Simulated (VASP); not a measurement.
# Cu2SeS with TPSS + D2: from relaxation to properties, part 4 of 4

Wanted: the relaxed cell of Cu2SeS and its properties. The cell is invented: it takes the structure of a Materials Project entry for CuS (space group 216 there), with some of its atoms replaced by other elements, volume scaled by an estimate. It may not be a known or stable phase. Left out of this account: 1 further run (core levels: core levels are not valid at this level).

VASP 6.6.1, plane waves and PAW; the level of theory is named at each step.

So far. Step 4 (Density, ELF and potential (TPSS + D2)): In this run the pressure is 0.03 GPa, small enough to go on. Step 5 (Band structure (TPSS + D2)): There is no gap at this level. The relaxed cell has a = 3.663, c = 18.285 Å (conventional setting).

## 6. Total and projected DOS (TPSS + D2)

Level of this step: TPSS with D2, no spin polarisation; plane waves and PAW (Se, Cu, S); invented cell (VASP).

Here the states are counted by energy and projected on the atoms. The mesh is finer than in the run before.

INCAR

```
SYSTEM = Cu2SeS
PREC = Accurate
ENCUT = 400
EDIFF = 1E-06
NELM = 100
ISMEAR = -5
SIGMA = 0.05
LREAL = .FALSE.
ALGO = Normal
METAGGA = TPSS
IVDW = 10
LASPH = .TRUE.
NBANDS = 31
LORBIT = 11
LWAVE = .FALSE.
LCHARG = .FALSE.
KPAR = 2
NEDOS = 2001
```

POSCAR

```
Cu2SeS
1.0
    1.8315261893      1.0574321058      6.0951431611
   -1.8315261893      1.0574321058      6.0951431611
    0.0000000000     -2.1148642116      6.0951431611
Se Cu S
1 2 1
Direct
    0.0030123159      0.0030123159      0.0030123159
    0.1313189986      0.1313189986      0.1313189986
    0.6173115375      0.6173115375      0.6173115375
    0.4983571479      0.4983571479      0.4983571479
```

KPOINTS

```
Automatic mesh
0
Gamma
11 11 11
0 0 0
```

PAW data sets: Se, Cu and S (PBE family, release 64).

The run is started by

```bash
$ mpirun -np 2 vasp_std
```

Log:

```text
[... set-up lines as in an earlier step ...]
 entering main loop
       N       E                     dE             d eps       ncg     rms          rms(c)
DAV:   1     0.208934460663E+03    0.20893E+03   -0.12250E+04  9090   0.116E+03
DAV:   2    -0.217905147223E+02   -0.23072E+03   -0.21074E+03  9598   0.271E+02
DAV:   3    -0.452624882283E+02   -0.23472E+02   -0.22120E+02 11074   0.961E+01
DAV:   4    -0.460857982193E+02   -0.82331E+00   -0.81961E+00 11298   0.183E+01
DAV:   5    -0.461098312606E+02   -0.24033E-01   -0.24031E-01 11917   0.302E+00    0.167E+01
DAV:   6    -0.475326398727E+02   -0.14228E+01   -0.31158E+01 12699   0.137E+02    0.123E+01
DAV:   7    -0.441720080292E+02    0.33606E+01   -0.10343E+01 12047   0.862E+01    0.296E+00
DAV:   8    -0.442807893453E+02   -0.10878E+00   -0.13274E+00 14468   0.285E+01    0.336E+00
DAV:   9    -0.441978323961E+02    0.82957E-01   -0.32599E-01 14183   0.237E+01    0.159E+00
DAV:  10    -0.441931788225E+02    0.46536E-02   -0.75323E-02 14875   0.639E+00    0.493E-01
DAV:  11    -0.441926450082E+02    0.53381E-03   -0.11608E-02 14299   0.118E+00    0.353E-01
DAV:  12    -0.441909789633E+02    0.16660E-02   -0.27273E-03 13578   0.559E-01    0.985E-02
DAV:  13    -0.441908901017E+02    0.88862E-04   -0.12643E-03 13383   0.275E-01    0.782E-02
DAV:  14    -0.441908746856E+02    0.15416E-04   -0.11462E-04 10256   0.685E-02    0.108E-02
DAV:  15    -0.441908823299E+02   -0.76443E-05   -0.18248E-05 14030   0.622E-02    0.654E-03
DAV:  16    -0.441908825620E+02   -0.23205E-06   -0.63112E-07  7864   0.110E-02
   1 F= -.45798758E+02 E0= -.45798758E+02  d E =0.000000E+00
 -----------------------------------------------------------------------------
|                                                                             |
|           W    W    AA    RRRRR   N    N  II  N    N   GGGG   !!!           |
|           W    W   A  A   R    R  NN   N  II  NN   N  G    G  !!!           |
|           W    W  A    A  R    R  N N  N  II  N N  N  G       !!!           |
|           W WW W  AAAAAA  RRRRR   N  N N  II  N  N N  G  GGG   !            |
|           WW  WW  A    A  R   R   N   NN  II  N   NN  G    G                |
|           W    W  A    A  R    R  N    N  II  N    N   GGGG   !!!           |
|                                                                             |
|     Tetrahedron method does not include variations of the Fermi             |
|     occupations, so forces and stress will be inaccurate. We suggest        |
|     using a different smearing scheme ISMEAR = 1 or 2 for metals in         |
|     relaxations.                                                            |
|                                                                             |
 -----------------------------------------------------------------------------
```

Elapsed: 11 min, on 2 MPI ranks of Intel Xeon 6975P-C (Granite Rapids), shared host; peak memory 0.78 GiB.

From OUTCAR (step 6):

```text
   k-points           NKPTS =    146   k-points in BZ     NKDIM =    146   number of bands    NBANDS=     31

   NELECT =      34.0000    total number of electrons

 E-fermi :   4.5299

 k-point     1 :       0.0000    0.0000    0.0000
  band No.  band energies     occupation
    ...
      9       1.7262      2.00000
     10       1.7262      2.00000
     11       1.8793      2.00000
     12       1.8793      2.00000
     13       1.9569      2.00000
     14       4.7395      0.33552
     15       4.7395      0.00000
     16       5.7760      0.00000
     17       5.9529      0.00000
     18       5.9529      0.00000
    ...

  Edisp (eV):   -1.60788

  Total       0.04508     0.04508    -0.02745     0.00000     0.00000     0.00000
  in kB       1.01976     1.01976    -0.62083     0.00000     0.00000     0.00000
  external pressure =        0.47 kB  Pullay stress =        0.00 kB

 POSITION                                       TOTAL-FORCE (eV/Angst)
 -----------------------------------------------------------------------------------
      0.00000      0.00000      0.05508         0.000000     -0.000000      0.010307
      0.00000      0.00000      2.40122         0.000000      0.000000     -0.001489
      0.00000      0.00000     11.28781         0.000000      0.000000      0.000481
      0.00000      0.00000      9.11267         0.000000      0.000000     -0.009299
 -----------------------------------------------------------------------------------
    total drift:                                0.000000     -0.000005      0.002462

  FREE ENERGIE OF THE ION-ELECTRON SYSTEM (eV)
  ---------------------------------------------------
  free  energy   TOTEN  =       -45.7987576581 eV

  energy  without entropy=      -45.7987576581  energy(sigma->0) =      -45.79875766

[... 7 parts as in an earlier step ...]

[... 10 further parts left out ...]
```

With tetrahedra the forces and stress of a metal are not exact derivatives of the energy.

Numbers from this step:

```yaml
irreducible_k_points: 146
free_energy_toten: -45.80 eV
fermi_energy: 4.530 eV
pressure: 0.04729 GPa
dos_at_the_fermi_level: 3.291 states/eV/cell
```

The density of states has structure finer than the step of the table below, so its rows give means over 0.5 eV, whole bins alone (the curve runs from -12.0 to 5.12 eV). Peaks (eV: height): total -4.29: 11.7, -3.81: 13.1, -2.84: 24.8, -2.70: 30.6; Cu d -3.81: 7.68, -2.84: 22.7, -2.70: 28.5, -2.42: 6.57; Se p -5.33: 0.877, -3.95: 1.57, -3.81: 2.35, -0.48: 0.618; S p -5.40: 1.33, -4.29: 2.01, -3.74: 0.586, -1.04: 0.519; Cu p -4.29: 0.335, -3.95: 0.297, -3.74: 0.400, -1.04: 0.251.

States under -12.0 eV and over 5.1 eV are left out. The density of states by energy, zero at the Fermi level; means over each step; values in states/eV/cell:

```tsv
energy (eV)	total	Cu d	Se p	S p	Cu p	Cu s
-6.5	0	0	0	0	0	0
-6.0	0.298	0.0284	0.0280	0.0650	0.00771	0.0424
-5.5	5.21	0.729	0.601	1.00	0.141	0.646
-5.0	2.42	0.625	0.303	0.395	0.0645	0.195
-4.5	6.09	2.74	0.524	1.06	0.191	0.138
-4.0	8.69	4.78	1.35	0.669	0.259	0.0612
-3.5	1.31	0.726	0.235	0.0727	0.0494	0.00217
-3.0	8.42	7.66	0.0272	0.0194	0.0240	0.0221
-2.5	11.1	10.1	0.0839	0.0509	0.0592	0.0750
-2.0	3.74	2.75	0.152	0.127	0.101	0.0923
-1.5	3.99	2.36	0.288	0.313	0.199	0.0733
-1.0	3.70	1.90	0.332	0.420	0.213	0.0619
-0.5	3.32	1.44	0.506	0.373	0.209	0.0435
0.0	3.18	1.23	0.579	0.433	0.205	0.0265
0.5	1.67	0.613	0.354	0.243	0.0935	0.0110
1.0	0.803	0.286	0.195	0.125	0.0340	0.00294
1.5	0.0511	0.0181	0.0134	0.00860	0.00155	3.9e-5
2.0	0	0	0	0	0	0
2.5	0	0	0	0	0	0
3.0	0	0	0	0	0	0
3.5	0.00407	4.8e-5	8.3e-5	1.2e-4	1.3e-6	6.8e-4
4.0	0.186	0.0192	0.00315	0.00359	0.0148	0.00964
4.5	0.790	0.0718	0.0170	0.0198	0.0669	0.0497
```

The finer mesh and the other smearing move the Fermi level by -0.03 eV from the 7×7×7 run, a small shift, which tests the Fermi level alone. Of the states within 0.3 eV of the Fermi level, the largest shares in the PAW spheres are Cu d 39 %, Se p 18 % and S p 14 %. The rest lies in smaller channels or between the spheres.

## 7. Band structure (TPSS + D2 + SOC)

This step: TPSS with D2, spin-orbit coupling, no spin polarisation; plane waves and PAW (Se, Cu, S); invented cell (VASP 6.6.1).

The mesh alone shows little of the dispersion and can miss band extrema, so KPOINTS_OPT adds a path through the symmetry points after the self-consistent cycle. Spin-orbit coupling needs spinors and the noncollinear program, where each band holds one electron.

INCAR

```
SYSTEM = Cu2SeS
PREC = Accurate
ENCUT = 400
EDIFF = 1E-06
NELM = 100
ISMEAR = -1
SIGMA = 0.05
LREAL = .FALSE.
ALGO = Normal
METAGGA = TPSS
IVDW = 10
LASPH = .TRUE.
LNONCOLLINEAR = .TRUE.
MAGMOM = 0 0 0 0 0 0 0 0 0 0 0 0
NBANDS = 46
GGA_COMPAT = .FALSE.
LSORBIT = .TRUE.
LMAXMIX = 4
LORBIT = 11
LWAVE = .FALSE.
LCHARG = .FALSE.
KPAR = 2
```

POSCAR is that of step 6.

KPOINTS

```
Automatic mesh
0
Gamma
6 6 6
0 0 0
```

KPOINTS_OPT

```
Line mode
16
Line-mode
Reciprocal
  0.00000000   0.00000000   0.00000000 GAMMA
  0.50000000   0.00000000   0.00000000 L

  0.50000000   0.00000000   0.00000000 L
  0.50000000   0.18673198  -0.18673198 B1

  0.81326802   0.50000000   0.18673198 B
  0.50000000   0.50000000   0.50000000 Z

  0.50000000   0.50000000   0.50000000 Z
  0.00000000   0.00000000   0.00000000 GAMMA

  0.00000000   0.00000000   0.00000000 GAMMA
  0.34336599   0.00000000  -0.34336599 X

  0.65663401   0.34336599   0.00000000 Q
  0.50000000   0.50000000   0.00000000 F

  0.50000000   0.50000000   0.00000000 F
  0.65663401   0.65663401   0.18673198 P1

  0.65663401   0.65663401   0.18673198 P1
  0.50000000   0.50000000   0.50000000 Z

  0.50000000   0.00000000   0.00000000 L
  0.81326802   0.34336599   0.34336599 P
```

The run is started by

```bash
$ mpirun -np 2 vasp_ncl
```

Log:

```text
[... set-up lines as in an earlier step ...]
 entering main loop
       N       E                     dE             d eps       ncg     rms          rms(c)
DAV:   1     0.255055984023E+03    0.25506E+03   -0.12336E+04  5152   0.157E+03
DAV:   2    -0.810170399989E+01   -0.26316E+03   -0.25159E+03  5236   0.370E+02
DAV:   3    -0.436681544480E+02   -0.35566E+02   -0.33735E+02  6316   0.160E+02
DAV:   4    -0.460691882308E+02   -0.24010E+01   -0.23755E+01  8088   0.434E+01
[...]
DAV:  16    -0.442272935214E+02    0.12435E-04   -0.88572E-05  7414   0.127E-01    0.110E-02
DAV:  17    -0.442272973930E+02   -0.38715E-05   -0.10537E-05  7468   0.537E-02    0.688E-03
DAV:  18    -0.442272970938E+02    0.29912E-06   -0.11464E-06  4552   0.151E-02
   1 F= -.45835172E+02 E0= -.45820369E+02  d E =-.296061E-01  mag=     0.0000    -0.0000     0.0000
 Start KPOINTS_OPT (optional k-point list driver)
k-point batch [1-56\144]
       N       E                     dE             ncg
DAV:   1     0.179270968640E+05   -0.16273E+05     5152
DAV:   2     0.313493225384E+04   -0.14792E+05     5212
DAV:   3     0.911982020434E+03   -0.22230E+04     5992
DAV:   4     0.755307074999E+03   -0.15667E+03     7202
DAV:   5     0.751287227980E+03   -0.40198E+01     7140
DAV:   6     0.751076913458E+03   -0.21031E+00     8112
```

Wall time 35 min (2 MPI ranks).

The run was cut off at its time limit.

The self-consistent loop had finished, and the limit fell in the path of KPOINTS_OPT; fewer path points or more time would be the way on.

## 8. Outcome

```
relaxed volume                            : 17.71 Å³/atom
relaxed conventional cell a, b, c         : 3.663, 3.663, 18.285 Å; angles 90.0, 90.0, 120.0°
space group after relaxing, within 0.02 Å : R3m (No. 160)
band gap                                  : none, a metal
DOS at the Fermi level                    : 3.29 states/eV/cell
```

In words: With TPSS + D2, Cu2SeS relaxes to 17.71 Å³/atom in space group R3m (held by the symmetry of the run) and comes out as a metal. Not obtained: band structure (TPSS + D2 + SOC), because the run hit its time limit. Band structure (TPSS + D2): Of the bands kept, 5 cross the Fermi level on this path. Spin-orbit coupling is left out; it would split some degenerate bands. The k-sampling is coarse for a metal, so the Fermi level, pressures and the shape of the cell carry errors. Magnetism was not tested. No search among competing phases was made. All values are for a static lattice at zero temperature.

[Lines on the potential files, build, host, timing and source positions are cut from VASP's logs without a mark.]

[Logs are printed without paths, hosts, clocks, repeated set-up lines and the standing remarks that a program may print on its own settings, such as how far it seeks lower states.]

[Hosts, paths, dates, database ids (printed as entryN), source tags and the programs' standing remarks are cut or masked in the printed files.]

[A measured line is paired with the nearest computed mode of its activity, which favours agreement.]

[In band tables of VASP the shares of atoms and orbitals are scaled to a sum of 1 inside the atoms' spheres.]
